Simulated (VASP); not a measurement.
# KCl in VASP: notebook

KCl is run at these levels: LDA; tasks: single point.

Everything below comes from runs of VASP 6.6.1. Logs are shortened: lines on timing, memory, paths and dates and some standing lists are left out, and cuts for length are marked.

## (1) The cell of the first run

The cell holds a slab with vacuum, 16 atoms: a = 8.887 Å, b = 6.284 Å, c = 19.665 Å, α = 90.00°, β = 90.00°, γ = 90.00°.

## (2) Single point, LDA

Input file INCAR:

```
  PREC = Accurate
  ENCUT = 520
  EDIFF = 1E-6
  ISMEAR = -1
  SIGMA = 0.05
  LREAL = Auto
  LASPH = T
  NELM = 60
  ALGO = Normal
  ISIF = 2
  LWAVE = F
  LCHARG = F
  GGA = CA
  NBANDS = 78
```

Input file KPOINTS:

```
regular mesh
0
Gamma
  1 2 1
```

Input file POSCAR:

```
KCl
1.0
    8.8865540000      0.0000000000      0.0000000000
    0.0000000000      6.2837430000      0.0000000000
    0.0000000000      0.0000000000     19.6649160000
K Cl
8 8
Direct
    0.0000000000      0.0000000000      0.0508519843
    0.7512810928      0.4668077609      0.1449993481
    0.2537541549      0.4736826442      0.1507201963
    0.5000025882      0.0000000000      0.0508519843
    0.4997887820     -0.0259558674      0.2565431757
    0.2399467780      0.5064974809      0.3615677789
    0.7355157016      0.5508022846      0.3571843378
    0.0478363154     -0.0143863299      0.2741633882
    0.2501757149     -0.0119196473      0.1588412582
    0.5000025882      0.5000045355      0.0508519843
    0.0000000000      0.5000045355      0.0508519843
    0.7490417545     -0.0306346074      0.1334050957
    0.7337377346     -0.0075114466      0.3619237428
    0.0000562648      0.4535513308      0.2595078464
    0.5017693023      0.5227775865      0.2685798404
    0.2851161429     -0.0223751990      0.3712957635
```

Potentials or basis: VASP PAW LDA potentials, release 64 (K_sv, Cl).

On the command line:

```
$ cat potpaw_LDA.64/K_sv/POTCAR potpaw_LDA.64/Cl/POTCAR > POTCAR
$ mpirun -np 1 vasp_std > vasp.out
```

OUTCAR:

```text
PREC = Accurate
   ENCUT = 520
   EDIFF = 1E-6
   ISMEAR = -1
   LREAL = Auto
   LASPH = T
   NELM = 60
   ISIF = 2
   GGA = CA

 ion  position               nearest neighbor table
   1  0.000  0.000  0.051-  12 2.77   9 3.08  11 3.14  11 3.14
   2  0.751  0.467  0.145-  11 2.89  10 2.91  12 3.13  14 3.16  12 3.17
   3  0.254  0.474  0.151-  10 2.94  11 2.99   9 3.06  14 3.11  15 3.21   9 3.24
   4  0.500  0.000  0.051-  12 2.75   9 3.07  10 3.14  10 3.14
   5  0.500  0.974  0.257-  15 2.85   9 2.94  13 2.94  16 2.96
   6  0.240  0.506  0.362-  14 2.95  15 2.96  16 2.99
   7  0.736  0.551  0.357-  15 2.72  13 2.78  14 3.10
   8  0.048  0.986  0.274-  16 2.85   9 2.89  14 2.98
   9  0.250  0.988  0.159-   8 2.89   5 2.94   3 3.06   4 3.07   1 3.08   3 3.24
  10  0.500  0.500  0.051-   2 2.91   3 2.94   4 3.14   4 3.14
  11  0.000  0.500  0.051-   2 2.89   3 2.99   1 3.14   1 3.14
  12  0.749  0.969  0.133-   4 2.75   1 2.77   2 3.13   2 3.17
  13  0.734  0.992  0.362-   7 2.78   5 2.94
  14  0.000  0.454  0.260-   6 2.95   8 2.98   7 3.10   3 3.11   2 3.16
  15  0.502  0.523  0.269-   7 2.72   5 2.85   6 2.96   3 3.21
  16  0.285  0.978  0.371-   8 2.85   5 2.96   6 2.99

  LATTYP: Found a simple orthorhombic cell.
 ALAT       =     6.2837430000
 B/A-ratio  =     1.4142134712
 C/A-ratio  =     3.1294908146

  Lattice vectors:

 A1 = (   0.0000000000,  -6.2837430000,   0.0000000000)
 A2 = (   8.8865540000,   0.0000000000,   0.0000000000)
 A3 = (   0.0000000000,   0.0000000000,  19.6649160000)

Analysis of symmetry for initial positions (statically):
=====================================================================
 Subroutine PRICEL returns:
 Original cell was already a primitive cell.

 Routine SETGRP: Setting up the symmetry group for a
 simple orthorhombic supercell.

 Subroutine GETGRP returns: Found  1 space group operations
 (whereof  1 operations were pure point group operations)
 out of a pool of  8 trial point group operations.

The static configuration has the point symmetry C_1 .

Analysis of symmetry for dynamics (positions and initial velocities):
=====================================================================
 Subroutine PRICEL returns:
 Original cell was already a primitive cell.

 Routine SETGRP: Setting up the symmetry group for a
 simple orthorhombic supercell.

 Subroutine GETGRP returns: Found  1 space group operations
 (whereof  1 operations were pure point group operations)
 out of a pool of  8 trial point group operations.

The dynamic configuration has the point symmetry C_1 .

 Subroutine INISYM returns: Found  1 space group operations
 (whereof  1 operations are pure point group operations),
 and found     1 'primitive' translations

----------------------------------------------------------------------------------------

                                     Primitive cell

  volume of cell :    1098.1051

  direct lattice vectors                    reciprocal lattice vectors
     8.886554000  0.000000000  0.000000000     0.112529559  0.000000000  0.000000000
     0.000000000  6.283743000  0.000000000     0.000000000  0.159140818  0.000000000
     0.000000000  0.000000000 19.664916000     0.000000000  0.000000000  0.050851984

  length of vectors
     8.886554000  6.283743000 19.664916000     0.112529559  0.159140818  0.050851984

  position of ions in fractional coordinates (direct lattice)
     0.000000000  0.000000000  0.050851984
     0.751281093  0.466807761  0.144999348
     0.253754155  0.473682644  0.150720196
     0.500002588  0.000000000  0.050851984
     0.499788782  0.974044133  0.256543176
     0.239946778  0.506497481  0.361567779
[... 8 lines left out ...]
     0.501769302  0.522777586  0.268579840
     0.285116143  0.977624801  0.371295764

  ion indices of the primitive-cell ions
   primitive index   ion index
                 1           1
                 2           2
                 3           3
                 4           4
                 5           5
                 6           6
[... 8 lines left out ...]
                15          15
                16          16

----------------------------------------------------------------------------------------

 KPOINTS: regular mesh

Automatic generation of k-mesh.
 Grid dimensions read from file:
 generate k-points for:    1    2    1

 Generating k-lattice:

  Cartesian coordinates                     Fractional coordinates (reciprocal lattice)
     0.112529559  0.000000000  0.000000000     1.000000000  0.000000000  0.000000000
     0.000000000  0.079570409  0.000000000     0.000000000  0.500000000  0.000000000
     0.000000000  0.000000000  0.050851984     0.000000000  0.000000000  1.000000000

  Length of vectors
     0.112529559  0.079570409  0.050851984

  Shift w.r.t. Gamma in fractional coordinates (k-lattice)
     0.000000000  0.000000000  0.000000000

 Subroutine IBZKPT returns following result:
 ===========================================

 Found      2 irreducible k-points:

 Following reciprocal coordinates:
            Coordinates               Weight
  0.000000  0.000000  0.000000      1.000000
  0.000000  0.500000  0.000000      1.000000
   k-points           NKPTS =      2   k-points in BZ     NKDIM =      2   number of bands    NBANDS=     78
   number of dos      NEDOS =    301   number of ions     NIONS =     16
   total plane-waves  NPLWV = 504000
   dimension x,y,z NGX =    70 NGY =   48 NGZ =  150
   dimension x,y,z NGXF=   140 NGYF=   96 NGZF=  300
   ions per type =               8   8
   NGX,Y,Z   is equivalent  to a cutoff of  13.10, 12.70, 12.68 a.u.
   NGXF,Y,Z  is equivalent  to a cutoff of  26.19, 25.40, 25.36 a.u.
 SYSTEM =  unknown system
   PREC   = accura    normal or accurate (medium, high low for compatibility)
   ISTART =      0    job   : 0-new  1-cont  2-samecut
   ICHARG =      2    charge: 1-file 2-atom 10-const
   ISPIN  =      1    spin polarized calculation?
   LNONCOLLINEAR =      F non collinear calculations
   LSORBIT =      F    spin-orbit coupling
   LASPH  =      T    aspherical Exc in radial PAW
   ENCUT  =  520.0 eV  38.22 Ry    6.18 a.u.  16.52 11.68 36.56*2*pi/ulx,y,z
   NELM   =     60;   NELMIN=  2; NELMDL= -5     # of ELM steps
   EDIFF  = 0.1E-05   stopping-criterion for ELM
   LREAL  =      T    real-space projection
   EDIFFG = 0.1E-04   stopping-criterion for IOM
   NSW    =      0    number of steps for IOM
   IBRION =     -1    ionic relax: 0-MD 1-quasi-New 2-CG
   NFREE  =      0    steps in history (QN), initial steepest desc. (CG)
   ISIF   =      2    stress and relaxation
   ISYM   =      2    0-nonsym 1-usesym 2-fastsym
   POTIM  = 0.5000    time-step for ionic-motion
   TEBEG  =    0.0;   TEEND  =   0.0 temperature during run
   PSTRESS=    0.0 pullay stress
   NELECT =     128.0000    total number of electrons
   NUPDOWN=      -1.0000    fix difference up-down
   EMIN   =  10.00;   EMAX   =-10.00  energy-range for DOS
   EFERMI =   0.00;   METHOD = LEGACY
   ISMEAR =    -1;   SIGMA  =   0.05  broadening in eV -4-tet -1-fermi 0-gaus
   EFERMI_NEDOS =   21; number of points for ismear=-14 and -15
   IALGO  =     38    algorithm
   IMIX   =      4    mixing-type and parameters
     AMIX     =   0.40;   BMIX     =  1.00
     AMIX_MAG =   1.60;   BMIX_MAG =  1.00
  volume/ion in A,a.u.               =      68.63       463.15
  Fermi-wavevector in a.u.,A,eV,Ry     =   0.799706  1.511225  8.701323  0.639529
  Thomas-Fermi vector in A             =   1.906861
   LORBIT       =      0    0 simple, 1 ext, 2 COOP (PROOUT), +10 PAW based schemes
   GGA     = CA    functional components
   LHFCALC =     F    Hartree Fock is set to
   AEXX    =    0.0000 exact exchange contribution
   IVDW    =     0    specifies the selected vdW correction
   LEPSILON=     F    determine dielectric tensor
   LRPA    =     F    only Hartree local field effects (RPA)
 non-spin polarized calculation
  energy-cutoff  :      520.00
  volume of cell :     1098.11
 maximum number of plane-waves:     29603
 NGX is ok and might be reduce to    70
   NGX = 33   NGY = 23   NGZ = 73

 number of electron     128.0000006 magnetization

 Free energy of the ion-electron system (eV)
  ---------------------------------------------------
  ext. energy  EPLUGINS =         0.00000000
  ---------------------------------------------------
  free energy    TOTEN  =       -56.00716904 eV

  energy without entropy =      -56.00716904  energy(sigma->0) =      -56.00716904

 E-fermi :  -2.7325     XC(G=0):  -4.0569

 val. band max:       -3.9530143656   @ k =   0.0000   0.0000   0.0000
 cond. band min:       0.2955717019   @ k =   0.0000   0.0000   0.0000
 fundamental gap:      4.2485860675
 Fermi energy:        -2.7325417317

 k-point     1 :       0.0000    0.0000    0.0000
  band No.  band energies     occupation
      1     -31.9853      2.00000
      2     -31.8523      2.00000
      3     -31.8154      2.00000
      4     -31.5563      2.00000
      5     -31.3120      2.00000
      6     -31.1493      2.00000
[... 68 lines left out ...]
     75       2.6535      0.00000
     76       2.6981      0.00000

 k-point     2 :       0.0000    0.5000    0.0000
  band No.  band energies     occupation
      1     -31.9851      2.00000
      2     -31.8521      2.00000
      3     -31.8152      2.00000
      4     -31.5562      2.00000
      5     -31.3119      2.00000
      6     -31.1492      2.00000
[... 68 lines left out ...]
     75       2.8460      0.00000
     76       2.9621      0.00000
 [bands above 76 left out]

------------------------ aborting loop because EDIFF is reached ----------------------------------------

  FORCE on cell =-STRESS in cart. coord.  units (eV):
  Direction    XX          YY          ZZ          XY          YZ          ZX
  --------------------------------------------------------------------------------------
  -------------------------------------------------------------------------------------
  Total        3.5284858     -5.9807782      1.0507233      0.0608123     -0.1794299      1.4578073
  in kB        5.1481958     -8.7261844      1.5330456      0.0887275     -0.2617951      2.1269967
  external PRESSURE =      -0.6816477 kB  Pullay stress =       0.0000000 kB

 VOLUME and BASIS-vectors are now :
 -----------------------------------------------------------------------------
  energy-cutoff  :      520.00
  volume of cell :     1098.11
      direct lattice vectors                 reciprocal lattice vectors
     8.886554000  0.000000000  0.000000000     0.112529559  0.000000000  0.000000000
     0.000000000  6.283743000  0.000000000     0.000000000  0.159140818  0.000000000
     0.000000000  0.000000000 19.664916000     0.000000000  0.000000000  0.050851984

 POSITION                                       TOTAL-FORCE (eV/Angst)
 -----------------------------------------------------------------------------------
      0.00000      0.00000      1.00000         0.336897     -0.045994     -0.115102
      6.67630      2.93330      2.85140         0.007814      0.111190      0.195035
      2.25500      2.97650      2.96390        -0.056951      0.177188     -0.000189
      4.44330      0.00000      1.00000        -0.370544     -0.051736     -0.214249
      4.44140      6.12064      5.04490         0.281175      0.463035      0.099803
      2.13230      3.18270      7.11020         0.193807     -0.185121      0.098323
[... 8 lines left out ...]
      4.45900      3.28500      5.28160        -0.486088     -0.527196     -0.554358
      2.53370      6.14314      7.30150        -0.096246      0.101826      0.062503
 -----------------------------------------------------------------------------------
    total drift:                               -0.007910     -0.005675      0.002062

  FREE ENERGIE OF THE ION-ELECTRON SYSTEM (eV)
  ---------------------------------------------------
  free  energy   TOTEN  =       -56.0071690428 eV

  energy  without entropy=      -56.0071690427  energy(sigma->0) =      -56.00716904
```

Run time: 4.1 min. Hardware: 1 thread of Intel Xeon 6975P-C (Granite Rapids), shared host; peak memory 0.67 GiB.

Results:

```
Free energy            : -56.0072 eV
Largest force          : 0.906 eV/Å
Band gap on the k mesh : 4.25 eV
```

Forces in eV/Å, atoms in the order of the input:
```
K    0.337 -0.046 -0.115
K    0.008  0.111  0.195
K   -0.057  0.177  0.000
K   -0.371 -0.052 -0.214
K    0.281  0.463  0.100
K    0.194 -0.185  0.098
K    0.472 -0.565  0.326
K   -0.714 -0.080  0.023
Cl   0.030 -0.041 -0.419
Cl  -0.105 -0.070 -0.051
Cl   0.172 -0.057 -0.057
Cl  -0.017  0.038  0.640
Cl   0.363  0.450 -0.134
Cl  -0.011  0.282  0.100
Cl  -0.486 -0.527 -0.554
Cl  -0.096  0.102  0.063
```

Caveat: the k points lie up to 0.71 Å⁻¹ apart.

## (3) Single point, LDA

Input file INCAR:

```
PREC = Accurate ; ENCUT = 520
EDIFF = 1E-6 ; ISMEAR = -1
SIGMA = 0.05 ; LREAL = Auto
LASPH = True ; NELM = 80
ALGO = Normal ; ISIF = 2
LWAVE = False ; LCHARG = False
GGA = CA ; NBANDS = 78
```

KPOINTS is that of step 2.

Input file POSCAR:

```
KCl
1.0
    8.8865540000      0.0000000000      0.0000000000
    0.0000000000      6.2837430000      0.0000000000
    0.0000000000      0.0000000000     19.6649160000
K Cl
8 8
Direct
    0.0000000000      0.0000000000      0.0508519843
    0.7410859147      0.4769609451      0.1350577851
    0.2575464010      0.4857455182      0.1476639921
    0.5000025882      0.0000000000      0.0508519843
    0.5140687830     -0.0141476187      0.2639167134
    0.2730754801      0.4165192625      0.3603015645
    0.7755199597      0.5417630861      0.3424270920
    0.0419735254     -0.0278655572      0.2687425667
    0.2491629489     -0.0206723922      0.1432551250
    0.5000025882      0.5000045355      0.0508519843
    0.0000000000      0.5000045355      0.0508519843
    0.7616113062     -0.0138770793      0.1695862825
    0.7852200077      0.0769127573      0.3655291485
    0.0274234535      0.4231713487      0.2487882481
    0.5061129432      0.4855227211      0.2573364666
    0.2813801615     -0.0676030194      0.3804898022
```

Potentials or basis: VASP PAW LDA potentials, release 64 (K_sv, Cl).

On the command line:

```
$ cat potpaw_LDA.64/K_sv/POTCAR potpaw_LDA.64/Cl/POTCAR > POTCAR
$ mpirun -np 1 vasp_std > vasp.out
```

Run time: 5.1 min. Hardware: 1 thread of Intel Xeon 6975P-C (Granite Rapids), shared host; peak memory 0.66 GiB.

It converged, with:

| Item | Value |
| --- | --- |
| Free energy | -56.0036 eV |
| Largest force | 0.961 eV/Å |
| Band gap on the k mesh | 3.91 eV |

Forces in eV/Å, atoms in the order of the input:
```
K   -0.161 -0.034  0.165
K    0.475  0.027  0.835
K   -0.054  0.019 -0.027
K    0.161 -0.061  0.132
K   -0.085  0.032  0.334
K   -0.118  0.138  0.122
K    0.046 -0.016  0.110
K   -0.185 -0.237  0.075
Cl   0.198  0.060  0.196
Cl  -0.295 -0.012 -0.574
Cl   0.124 -0.013 -0.259
Cl   0.077 -0.101 -0.658
Cl  -0.105 -0.297 -0.221
Cl  -0.077  0.530  0.286
Cl   0.017  0.021 -0.112
Cl  -0.017 -0.054 -0.403
```

Levels at points of the mesh, in eV from the valence-band top:
```
           k point  band 60  band 61  band 62  band 63  band 64  band 65  band 66  band 67  band 68  band 69
(0.00, 0.00, 0.00)    -0.44    -0.37    -0.26    -0.05     0.00     3.91     4.58     5.51     5.67     5.77
(0.00, 0.50, 0.00)    -0.49    -0.43    -0.37    -0.06    -0.01     4.72     5.40     5.72     5.76     5.97
```

Caveat: the k points lie up to 0.71 Å⁻¹ apart.
